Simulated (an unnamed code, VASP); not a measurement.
# Cross-check of Al32O47 (V_O) between VASP and the unnamed code, part 2 of 2

One calculation is typed for both programs; each brings its own data sets. How far apart do they land? Of the first pair: The structure shown is the start of the unnamed-code relaxation below; VASP solves that cell, so the two are compared at the walk's first step.

VASP 6.6.1 and the unnamed code.

So far. Step 3 (VASP: single point, HSE06, start cell, pair 1): The run ends at a pressure of 2.26 GPa, with forces up to 0.46 eV/Å.

## (4) Side by side

Known differences besides the potentials themselves: exact exchange at q = 0 is treated differently, which shows on coarse meshes; VASP keeps PBE cores, the unnamed code makes them for the functional; fixed occupations in the unnamed code, narrow Gaussian smearing in VASP; the cutoff is 420 eV in the unnamed code and 520 eV in VASP (PREC = Accurate, projectors in real space); VASP takes a coarser grid for exact exchange (PRECFOCK = Fast). Total energies have different zeros and are not compared.

Forces on 8 of the 79 atoms, those with the largest forces and the largest differences (eV/Å; atoms numbered as in POSCAR):

```
atom         unnamed x, y, z            VASP x, y, z
 Al2   -0.464, 0.089, -0.111   -0.446, 0.089, -0.082
Al17     0.155, 0.444, 0.110     0.145, 0.428, 0.082
Al19   0.000, -0.013, -0.010   0.000, -0.012, -0.037
Al23   0.298, -0.315, -0.124   0.293, -0.308, -0.144
Al24    0.125, -0.416, 0.125    0.121, -0.410, 0.142
 O42     0.164, 0.275, 0.329     0.168, 0.265, 0.330
 O57   -0.237, -0.060, 0.110   -0.252, -0.059, 0.115
 O65  -0.320, -0.003, -0.328  -0.315, -0.012, -0.327
```

The forces differ by 11 meV/Å r.m.s., which is 11.2 % of the r.m.s. force of 0.095 eV/Å (both taken over all components). VASP's last cycles still show a density residual of 3e-02, so its state may not be settled. Moments aren't recorded for both runs of this pair, so they may hold unlike magnetic states. The cell carries a charge of -1 e against a uniform background, so its pressure also hangs on how the neutralising background is counted, and in a defect's cell a gap may be the spacing between its levels.

## (5) the unnamed code: relaxation, HSE06

This run makes the geometry at which the two programs are then compared.

The structure compared here is the end of the unnamed-code relaxation.

This is the run of step 2 again, met here at its other cell.

## (6) VASP: single point, HSE06, relaxed atoms in a fixed cell, pair 2

The same cell, functional and mesh now go to VASP, with its own data sets.

The run reads the wave functions of an earlier VASP run, which isn't shown here.

File INCAR:

```
SYSTEM = Al32O47
PREC = Accurate
ENCUT = 520
EDIFF = 1E-06
NELM = 100
ISMEAR = 0
SIGMA = 0.01
LREAL = Auto
ALGO = Normal
LHFCALC = .TRUE.
AEXX = 0.25
GGA = PE
HFSCREEN = 0.208
LASPH = .TRUE.
NELECT = 379
NBANDS = 244
ISPIN = 2
MAGMOM = 0 0 0 0 0 0 0 0 0 0.01 0.01 0.01 0.01 0 0 0 0 0 0.01 0 0.01 0 0 0 0 0 0 0 0 0.01 0 0.01 0.01 0.01 0.01 0.01 0 0.01 0.01 0.01 0.01 0 0.01 0 0.01 0 0.01 0.01 0.01 0 0.01 0.01 0.01 0.01 0.01 0.01 0 0 0.01 0.01 0 0.01 0.01 0 0 0.01 0.01 0.01 0.01 0.01 0.01 0.01 0.01 0.01 0 0.01 0.01 0 0.01
PRECFOCK = Fast
LORBIT = 11
LWAVE = .FALSE.
LCHARG = .FALSE.
ISIF = 2
NUPDOWN = 1
```

File POSCAR:

```
Al32O47
1.0
    4.7733053237      2.7558691136      8.6752450800
   -4.7733053274      2.7558691200      8.6752450800
    0.0000000037     -5.5117382336      8.6752450800
Al O
32 47
Direct
    0.3244519459      0.3253990630      0.3243887053
    0.4367719527      0.4201874910      0.4271423579
    0.0741364313      0.0747045452      0.0738961679
    0.1738156863      0.1784061528      0.1770892882
    0.3240763695      0.3248079119      0.8240457344
    0.4261435425      0.4263409841      0.9265380896
    0.0744118770      0.0742981826      0.5741372873
    0.1765137134      0.1763052124      0.6761445271
    0.3244018145      0.8246580380      0.3238238389
    0.4263632843      0.9268135068      0.4260298346
    0.0742138139      0.5737982982      0.0745318468
    0.1767114641      0.6759104691      0.1766443199
    0.3244562133      0.8236825999      0.8241874540
    0.4260521517      0.9261120688      0.9264354253
    0.0771116476      0.5733521681      0.5720348557
    0.1767880808      0.6765460363      0.6757383515
    0.8141611071      0.3233022851      0.3302501018
    0.9264732056      0.4260550054      0.4250446299
    0.5735459794      0.0746328226      0.0746396374
    0.6766555188      0.1763082628      0.1758239968
    0.8245620643      0.3244119975      0.8236298526
    0.9265238297      0.4266193478      0.9257832369
    0.5741516037      0.0721763188      0.5753157767
    0.6767726315      0.1751274461      0.6782650104
    0.8247813542      0.8239045150      0.3241010003
    0.9268486498      0.9263959898      0.4256343529
    0.5744718390      0.5743479542      0.0739579921
    0.6764534676      0.6764852872      0.1760945552
    0.8248725464      0.8240078945      0.8243299712
    0.9264690647      0.9262546952      0.9267598260
    0.5742690332      0.5746195903      0.5741341746
    0.6773800307      0.6758025165      0.6758095356
    0.2216252026      0.0287912152      0.3751739100
    0.4721204163      0.1258987905      0.2781367172
    0.0269657152      0.3760677687      0.2230649695
    0.3750608779      0.2225406266      0.0276288068
    0.1254623112      0.2775573224      0.4728854346
    0.2788213711      0.4722074464      0.1250981403
    0.2230960743      0.0286658419      0.8747241492
    0.4737491099      0.1265255563      0.7755719900
    0.0293001313      0.3752683241      0.7216517085
    0.3770936410      0.2215924614      0.5276313587
    0.1251457020      0.2787319035      0.9720557626
    0.2803937755      0.4715668921      0.6243238423
    0.2239582824      0.5273774898      0.3743739424
    0.4731231844      0.6254230803      0.2776751875
    0.0281858100      0.8756319502      0.2221088777
    0.3756093030      0.7223055807      0.0281431068
    0.1257797283      0.7783864357      0.4717101489
    0.2778676139      0.9730448966      0.1249124943
    0.2227390181      0.5283330165      0.8748106797
    0.4727611106      0.6247852349      0.7779744056
    0.0278290685      0.8757187546      0.7217761499
    0.3754512618      0.7226470134      0.5280006547
    0.1254626734      0.7782738933      0.9721684463
    0.2786560494      0.9722777365      0.6252286495
    0.7218517874      0.0299373735      0.3754739203
    0.9705316218      0.1261181485      0.2788750850
    0.5301333058      0.3746237544      0.2217430514
    0.8754733899      0.2224417656      0.0277956804
    0.7778032326      0.4727676660      0.1250185770
    0.7221508556      0.0279681220      0.8758612816
    0.9722692017      0.1252136993      0.7781649922
    0.5290727829      0.3749689374      0.7205041028
    0.8738310462      0.2228112449      0.5288497803
    0.6252254147      0.2786363153      0.9716437973
    0.7788047549      0.4723058352      0.6245443577
    0.7207924936      0.5287002553      0.3758185239
    0.9721036202      0.6253442293      0.2782343723
    0.5281438449      0.8756190823      0.2220198915
    0.8753161149      0.7222998147      0.0281365019
    0.6256996165      0.7787984034      0.4718061847
    0.7781639144      0.9724680774      0.1256568436
    0.7227814161      0.5284227159      0.8748238446
    0.9730579075      0.6255304901      0.7773969237
    0.5287740063      0.8745805083      0.7224746421
    0.8758648530      0.7228131789      0.5279015268
    0.6254625138      0.7791320825      0.9713107826
    0.7771752892      0.9748712833      0.6239158477
```

File KPOINTS:

```
Automatic mesh
0
Gamma
1 1 1
0 0 0
```

Potentials, in the order of the species: Al and O (PBE family, release 64).

Started as:

```sh
export OMP_NUM_THREADS=3
mpirun -np 1 vasp_gam
```

Numbers of over 12 decimals in the logs are rounded to 6 here.

The log of the run:

```text
[... set-up lines as in an earlier step ...]
 entering main loop
       N       E                     dE             d eps       ncg     rms          rms(c)
DAV:   1    -0.695288549988E+03   -0.69529E+03   -0.17340E+01  1184   0.870E+00    0.381E+01
DAV:   2    -0.695418363864E+03   -0.12981E+00   -0.55427E-01  1232   0.161E+00    0.293E+01
DAV:   3    -0.695388893516E+03    0.29470E-01   -0.28901E-02  1120   0.346E-01    0.189E+01
DAV:   4    -0.695379875443E+03    0.90181E-02   -0.53916E-03  1128   0.153E-01    0.114E+01
[...]
DAV:  10    -0.695375216460E+03    0.90891E-05   -0.47517E-06  1024   0.570E-03    0.438E-01
DAV:  11    -0.695375214571E+03    0.18894E-05   -0.17530E-06   760   0.379E-03    0.255E-01
DAV:  12    -0.695375214733E+03   -0.16182E-06   -0.78053E-07   632   0.256E-03
   1 F= -.69537521E+03 E0= -.69537521E+03  d E =-.124772E-33  mag=     1.0000
```

OUTCAR, selected parts (step 6):

```text
  FREE ENERGIE OF THE ION-ELECTRON SYSTEM (eV)
  ---------------------------------------------------
  free  energy   TOTEN  =      -695.3752147327 eV

  energy  without entropy=     -695.3752147327  energy(sigma->0) =     -695.37521473

 magnetization (x)
# of ion       s       p       d       tot
------------------------------------------
    1        0.009   0.000   0.000   0.009
    2        0.001   0.004   0.000   0.005
    3        0.010   0.000   0.000   0.010
    4        0.009   0.000   0.000   0.010
    5        0.011   0.000   0.000   0.011
    6        0.009   0.000   0.000   0.009
    7        0.008   0.000   0.000   0.009
    8        0.008   0.000   0.000   0.009
    9        0.008   0.000   0.000   0.009
   10        0.011   0.000   0.000   0.011
   11        0.011   0.000   0.000   0.011
   12        0.011   0.000   0.000   0.011
   13        0.011   0.000   0.000   0.011
[...]
--------------------------------------------------
tot          0.582  -0.029   0.000   0.553
```

The run ends at a pressure of 2.32 GPa, with forces up to 0.034 eV/Å.

## (7) Comparison

Both answers:

```
                             quantity  unnamed  VASP  difference
total moment, fixed by the input (μB)    1.00  1.00        0.00
```

The largest component of a force difference here is 30 meV/Å. VASP's last cycles still show a density residual of 3e-02, so its state may not be settled. The cell carries a charge of -1 e against a uniform background, so its pressure also hangs on how the neutralising background is counted, and in a defect's cell a gap may be the spacing between its levels.

## (8) Results

| Item | Value |
| --- | --- |
| r.m.s. force difference (single point, HSE06, start cell, pair 1) | 11 meV/Å |
| difference in total moment, fixed by the input (single point, HSE06, relaxed atoms in a fixed cell, pair 2) | 0 μB |
| r.m.s. force difference (single point, HSE06, relaxed atoms in a fixed cell, pair 2) | 11 meV/Å |

In words: The r.m.s. force difference is 11 meV/Å (single point, HSE06, start cell, pair 1), within the 12 meV/Å picked in this series as the mark of a large difference. Such differences can come from data sets, numerical settings and the points named under the comparisons, not from the functional's error against experiment.

[Lines on the potential files, build, host, timing and source positions are cut from VASP's logs without a mark.]

[Logs are printed without paths, hosts, clocks, repeated set-up lines and the standing remarks that a program may print on its own settings, such as how far it seeks lower states.]

[Hosts, paths, dates, database ids (printed as entryN), source tags and the programs' standing remarks are cut or masked in the printed files.]

[VASP runs that did not converge can be left out without a line of their own.]
